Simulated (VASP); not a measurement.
# SrMn2As2: the relaxed cell at several levels

Aim: relax SrMn2As2 with several functionals and dispersion schemes, and compare the cells. The levels: LDA, PBEsol, r2SCAN, r2SCAN + rVV10, AM05, rev-vdW-DF2 and BLYP + D3(BJ). The start is a computed cell from the Materials Project.

Main program and level: VASP 6.6.1; LDA, spin-polarised from a ferromagnetic start; plane waves and PAW (Sr_sv, Mn_pv, As), in the first sound run; inputs show where later runs differ.

### Step 1. Set-up

The structure is trigonal, space group P-3m1 (No. 164). The conventional cell has a = 4.076 Å, b = 4.076 Å, c = 7.351 Å, α = 90.00°, β = 90.00°, γ = 120.00°. Sr has 6 As at 3.14 Å nearest. Nearest to Mn lie 4 As at 2.43 to 2.48 Å. As has 4 Mn at 2.43 to 2.48 Å and 3 Sr at 3.14 Å nearest. Farther neighbours are not listed.

Coordinates:

```
Sr Mn As
1.0
     4.07631    0.00000    0.00000
    -2.03815    3.53019    0.00000
     0.00000    0.00000    7.35147
Sr Mn As
1 2 2
Direct
  0.00000 0.00000 0.00000
  0.66667 0.33333 0.38768
  0.33333 0.66667 0.61232
  0.66667 0.33333 0.71796
  0.33333 0.66667 0.28204
```

### Step 2. Magnetic order: ferromagnetic

The properties of a magnet depend on its order, so a few collinear patterns are compared first on the cell as listed, beginning with all moments parallel. LDA, the lowest rung, knows the local density alone.

Input file INCAR:

```
SYSTEM = SrMn2As2
PREC = Accurate
ENCUT = 400
EDIFF = 1E-06
NELM = 100
ISMEAR = -1
SIGMA = 0.05
LREAL = .FALSE.
ALGO = Normal
GGA = CA
NBANDS = 36
ISPIN = 2
MAGMOM = 0 4 4 0 0
LASPH = .TRUE.
LMAXMIX = 4
LORBIT = 11
LWAVE = .FALSE.
LCHARG = .FALSE.
KPAR = 8
ISIF = 2
```

Input file POSCAR:

```
SrMn2As2
1.0
    4.0763099881      0.0000000000      0.0000000000
   -2.0381549941      3.5301880034      0.0000000000
    0.0000000000      0.0000000000      7.3514670000
Sr Mn As
1 2 2
Direct
    0.0000000000      0.0000000000      0.0000000000
    0.6666666700      0.3333333300      0.3876830000
    0.3333333300      0.6666666700      0.6123170000
    0.6666666700      0.3333333300      0.7179570000
    0.3333333300      0.6666666700      0.2820430000
```

Input file KPOINTS:

```
Automatic mesh
0
Gamma
6 6 3
0 0 0
```

The projector-augmented-wave data sets are Sr_sv, Mn_pv and As (PBE family, release 64).

On the command line:

```sh
$ mpirun -np 8 vasp_std
```

Output:

```text
[banner, memory and clock lines left out]
running    8 mpi-ranks, on    1 nodes
 distrk:  each k-point on    1 cores,    8 groups
 distr:  one band on    1 cores,    1 groups

 POSCAR found type information on POSCAR SrMnAs
 POSCAR found :  3 types and       5 ions
|                                                                             |
|           W    W    AA    RRRRR   N    N  II  N    N   GGGG   !!!           |
|           W    W   A  A   R    R  NN   N  II  NN   N  G    G  !!!           |
|           W    W  A    A  R    R  N N  N  II  N N  N  G       !!!           |
|           W WW W  AAAAAA  RRRRR   N  N N  II  N  N N  G  GGG   !            |
|           WW  WW  A    A  R   R   N   NN  II  N   NN  G    G                |
|           W    W  A    A  R    R  N    N  II  N    N   GGGG   !!!           |
|                                                                             |
|     For optimal performance we recommend to set                             |
|       NCORE = 2 up to number-of-cores-per-socket                            |
|     NCORE specifies how many cores store one orbital (NPAR=cpu/NCORE).      |
|     This setting can greatly improve the performance of VASP for DFT.       |
|     The default, NCORE=1 might be grossly inefficient on modern             |
|     multi-core architectures or massively parallel machines. Do your        |
|     Unfortunately you need to use the default for GW and RPA                |
|     calculations (for HF NCORE is supported but not extensively tested      |
|     yet).                                                                   |
|                                                                             |

|                                                                             |
|               ----> ADVICE to this user running VASP <----                  |
|                                                                             |
|     You enforced a specific xc type in the INCAR file but a different       |
|     [... a line on the potential file left out ...]
|     I HOPE YOU KNOW WHAT YOU ARE DOING!                                     |
|                                                                             |

 LDA part: xc-table for (Slater(with rela. corr.)+CA(PZ))
 , standard interpolation
 POSCAR, INCAR and KPOINTS ok, starting setup
 FFT: planning ... GRIDC
 FFT: planning ... GRID_SOFT
 FFT: planning ... GRID
 WAVECAR not read
 entering main loop
       N       E                     dE             d eps       ncg     rms          rms(c)
DAV:   1     0.376460522710E+03    0.37646E+03   -0.21027E+04  2696   0.108E+03
DAV:   2    -0.133806432769E+02   -0.38984E+03   -0.37116E+03  2552   0.328E+02
DAV:   3    -0.372495067556E+02   -0.23869E+02   -0.23411E+02  2948   0.874E+01
DAV:   4    -0.381215383251E+02   -0.87203E+00   -0.86582E+00  3844   0.134E+01
DAV:   5    -0.381307115560E+02   -0.91732E-02   -0.91588E-02  2968   0.123E+00    0.309E+01
DAV:   6    -0.445710484823E+02   -0.64403E+01   -0.78460E+01  2888   0.579E+01    0.380E+01
DAV:   7    -0.347129544179E+02    0.98581E+01   -0.52169E+01  2876   0.538E+01    0.133E+01
DAV:   8    -0.346633548461E+02    0.49600E-01   -0.34336E+00  2816   0.818E+00    0.751E+00
DAV:   9    -0.345109413304E+02    0.15241E+00   -0.49649E-01  3224   0.450E+00    0.348E+00
DAV:  10    -0.345240803591E+02   -0.13139E-01   -0.86037E-02  3356   0.148E+00    0.152E+00
DAV:  11    -0.345369097598E+02   -0.12829E-01   -0.10402E-02  3152   0.569E-01    0.587E-01
DAV:  12    -0.345406103395E+02   -0.37006E-02   -0.50423E-03  2912   0.353E-01    0.276E-01
DAV:  13    -0.345410212704E+02   -0.41093E-03   -0.13088E-03  3128   0.198E-01    0.134E-01
DAV:  14    -0.345411049822E+02   -0.83712E-04   -0.38206E-04  3092   0.940E-02    0.765E-02
DAV:  15    -0.345411102712E+02   -0.52890E-05   -0.38493E-05  3052   0.350E-02    0.396E-02
DAV:  16    -0.345411047765E+02    0.54946E-05   -0.14995E-05  2976   0.262E-02    0.199E-02
DAV:  17    -0.345411039561E+02    0.82039E-06   -0.12170E-05  2952   0.190E-02    0.811E-03
DAV:  18    -0.345411041091E+02   -0.15291E-06   -0.94372E-07  1636   0.513E-03
   1 F= -.34541104E+02 E0= -.34522797E+02  d E =-.366149E-01  mag=     4.9957
```

Wall time 20 s (8 MPI ranks of AMD EPYC 7R43, shared host); peak memory 1.7 GiB; 2.5 min of CPU time.

The logs omit lines about the potential files and the build; timing stands in the text.

Parts of OUTCAR (step 2):

```text
ion  position               nearest neighbor table
   1  0.000  0.000  0.000-   4 3.14   5 3.14   4 3.14   5 3.14   4 3.14   5 3.14   2 3.70   3 3.70
                             3 3.70   2 3.70   2 3.70   3 3.70
   2  0.667  0.333  0.388-   4 2.43   5 2.48   5 2.48   5 2.48   3 2.88   3 2.88   3 2.88   1 3.70
                             1 3.70   1 3.70
   3  0.333  0.667  0.612-   5 2.43   4 2.48   4 2.48   4 2.48   2 2.88   2 2.88   2 2.88   1 3.70
                             1 3.70   1 3.70
   4  0.667  0.333  0.718-   2 2.43   3 2.48   3 2.48   3 2.48   1 3.14   1 3.14   1 3.14
   5  0.333  0.667  0.282-   3 2.43   2 2.48   2 2.48   2 2.48   1 3.14   1 3.14   1 3.14

  LATTYP: Found a hexagonal cell.
 ALAT       =     4.0763099881
 C/A-ratio  =     1.8034612239

 Subroutine GETGRP returns: Found 12 space group operations
 (whereof 12 operations were pure point group operations)

The static configuration has the point symmetry D_3d.

 Found     17 irreducible k-points:

   k-points           NKPTS =     17   k-points in BZ     NKDIM =     17   number of bands    NBANDS=     36

   dimension x,y,z NGX =    28 NGY =   28 NGZ =   48
   dimension x,y,z NGXF=    56 NGYF=   56 NGZF=   96

   ENCUT  =  400.0 eV  29.40 Ry    5.42 a.u.   6.65  6.65 11.99*2*pi/ulx,y,z

   NELECT =      46.0000    total number of electrons

 k-points in reciprocal lattice and weights: Automatic mesh
   0.00000000  0.00000000  0.00000000       0.009
   0.16666667  0.00000000  0.00000000       0.056
   0.33333333  0.00000000  0.00000000       0.056
   0.50000000  0.00000000  0.00000000       0.028
   0.16666667  0.16666667  0.00000000       0.056
   0.33333333  0.16666667  0.00000000       0.111
   0.33333333  0.33333333  0.00000000       0.019
   0.00000000  0.00000000  0.33333333       0.019
   0.16666667  0.00000000  0.33333333       0.056
[...]
-0.16666667  0.50000000  0.33333333       0.111
   0.33333333  0.33333333  0.33333333       0.037

 average (electrostatic) potential at core
       1 -36.1013       2 -69.2098       3 -69.2098       4 -49.2252       5 -49.2252

 E-fermi :   4.5559

 spin component 1
 k-point     1 :       0.0000    0.0000    0.0000
  band No.  band energies     occupation
    ...
     19       2.7941      1.00000
     20       2.7941      1.00000
     21       3.3082      1.00000
     22       3.6874      1.00000
     23       3.6874      1.00000
     24       5.4958      0.00000
     25       5.4958      0.00000
     26       5.9374      0.00000
     27       6.4080      0.00000
     28       6.7615      0.00000
    ...

 k-point     2 :       0.1667    0.0000    0.0000
  band No.  band energies     occupation
    ...
     20       2.7747      1.00000
     21       3.2128      1.00000
     22       3.5440      1.00000
     23       3.6004      1.00000
     24       4.5383      0.58710
     25       5.1826      0.00000
     26       5.2500      0.00000
     27       6.0447      0.00000
     28       6.1871      0.00000
     29       6.5557      0.00000
    ...

 k-point     3 :       0.3333    0.0000    0.0000
  band No.  band energies     occupation
    ...
     22       3.1863      1.00000
     23       3.4220      1.00000
     24       3.7820      1.00000
     25       4.2559      0.99753
     26       4.4831      0.81096
     27       4.8650      0.00206
     28       5.7211      0.00000
     29       7.2304      0.00000
     30       7.9157      0.00000
     31       9.5161      0.00000
    ...

 k-point     4 :       0.5000    0.0000    0.0000
  band No.  band energies     occupation
    ...
     23       3.5531      1.00000
     24       3.6949      1.00000
     25       3.7861      1.00000
     26       3.8095      1.00000
     27       4.3221      0.99077
     28       5.6227      0.00000
     29       7.1742      0.00000
     30       8.7216      0.00000
     31       9.0318      0.00000
     32       9.7591      0.00000
    ...

 k-point     5 :       0.1667    0.1667    0.0000
  band No.  band energies     occupation
    ...
     21       3.0528      1.00000
     22       3.2815      1.00000
     23       3.4312      1.00000
     24       3.9144      1.00000
     25       4.4136      0.94511
     26       4.6102      0.25215
     27       5.0304      0.00008
     28       5.9777      0.00000
     29       7.1398      0.00000
     30       8.1404      0.00000
    ...

 k-point     6 :       0.3333    0.1667    0.0000
  band No.  band energies     occupation
    ...
     23       3.3358      1.00000
     24       3.4787      1.00000
     25       3.9003      1.00000
     26       4.1282      0.99981
     27       4.3633      0.97919
     28       5.6374      0.00000
     29       7.7560      0.00000
     30       8.4603      0.00000
     31       9.2548      0.00000
     32       9.4476      0.00000
    ...

  Total       -5.6711932     -5.6711932     -6.0725168      0.0000000      0.0000000     -0.0000000
  in kB      -85.8906676    -85.8906676    -91.9687441      0.0000000      0.0000000     -0.0000000
  external PRESSURE =     -87.9166931 kB  Pullay stress =       0.0000000 kB

  energy-cutoff  :      400.00
  volume of cell :      105.79
      direct lattice vectors                 reciprocal lattice vectors
     4.076309988  0.000000000  0.000000000     0.245319910  0.141635516  0.000000000
    -2.038154994  3.530188003  0.000000000     0.000000000  0.283271032  0.000000000
     0.000000000  0.000000000  7.351467000     0.000000000  0.000000000  0.136027272

 POSITION                                       TOTAL-FORCE (eV/Angst)
 -----------------------------------------------------------------------------------
      0.00000      0.00000      0.00000        -0.000000      0.000000      0.000000
      2.03816      1.17673      2.85004         0.000000     -0.000000      0.292057
     -0.00000      2.35346      4.50143        -0.000000      0.000000     -0.292057
      2.03816      1.17673      5.27804        -0.000000      0.000000     -0.707866
     -0.00000      2.35346      2.07343         0.000000     -0.000000      0.707866
 -----------------------------------------------------------------------------------
    total drift:                                0.000000      0.000000      0.000000

  FREE ENERGIE OF THE ION-ELECTRON SYSTEM (eV)
  ---------------------------------------------------
  free  energy   TOTEN  =       -34.5411041091 eV

  energy  without entropy=      -34.5044892362  energy(sigma->0) =      -34.52279667

 total charge
# of ion       s       p       d       tot
------------------------------------------
    1        2.011   5.717   0.261   7.989
    2        0.290   6.242   5.126  11.657
    3        0.290   6.242   5.126  11.657
    4        1.212   1.593   0.049   2.854
    5        1.212   1.593   0.049   2.854
--------------------------------------------------
tot          5.014  21.386  10.611  37.011

 magnetization (x)
# of ion       s       p       d       tot
------------------------------------------
    1       -0.002  -0.002   0.002  -0.002
    2        0.019   0.017   2.439   2.475
    3        0.019   0.017   2.439   2.475
    4       -0.002  -0.094   0.009  -0.087
    5       -0.002  -0.094   0.009  -0.087
--------------------------------------------------
tot          0.033  -0.156   4.898   4.775

[... 6 further parts left out ...]
```

The k-mesh is coarse for a metal. The PAW data sets were made with PBE, though LDA sets exist; this is a small mismatch. At this level the cell is under a tension of 8.8 GPa, so at these settings it is away from equilibrium.

Numbers from this step:

| Property | Result |
| --- | --- |
| SCF cycles | 18 |
| electrons | 46 |
| bands | 36 |
| irreducible k-points | 17 |
| symmetry operations | 12 |
| free energy (TOTEN) | -34.54 eV |
| energy at zero smearing | -34.52 eV |
| Fermi energy | 4.556 eV |
| pressure | -8.792 GPa |
| moment of the cell, from the last line of the log | 4.996 μB |
| metallic | yes |

Spin moment in the PAW sphere by atom:

```csv
atom,spin moment in the PAW sphere (μB)
Sr1,0.00
Mn2,2.48
Mn3,2.48
As4,-0.09
As5,-0.09
```

Force by atom:

```csv
atom,x (eV/Å),y (eV/Å),z (eV/Å),size
Sr1,0.000,0.000,0.000,0.000
Mn2,0.000,0.000,0.292,0.292
Mn3,0.000,0.000,-0.292,0.292
As4,0.000,0.000,-0.708,0.708
As5,0.000,0.000,0.708,0.708
```

The run ends ferromagnetic with a largest moment of 2.48 μB, and the mesh shows no gap.

(Part 1 of 7 ends here.)

[Lines on the potential files, build, host, timing and source positions are cut from VASP's logs without a mark.]

[Logs are printed without paths, hosts, clocks, repeated set-up lines and the standing remarks that a program may print on its own settings, such as how far it seeks lower states.]

[Hosts, paths, dates, database ids (printed as entryN), source tags and the programs' standing remarks are cut or masked in the printed files.]

[A measured line is paired with the nearest computed mode of its activity, which favours agreement.]

[In band tables of VASP the shares of atoms and orbitals are scaled to a sum of 1 inside the atoms' spheres.]
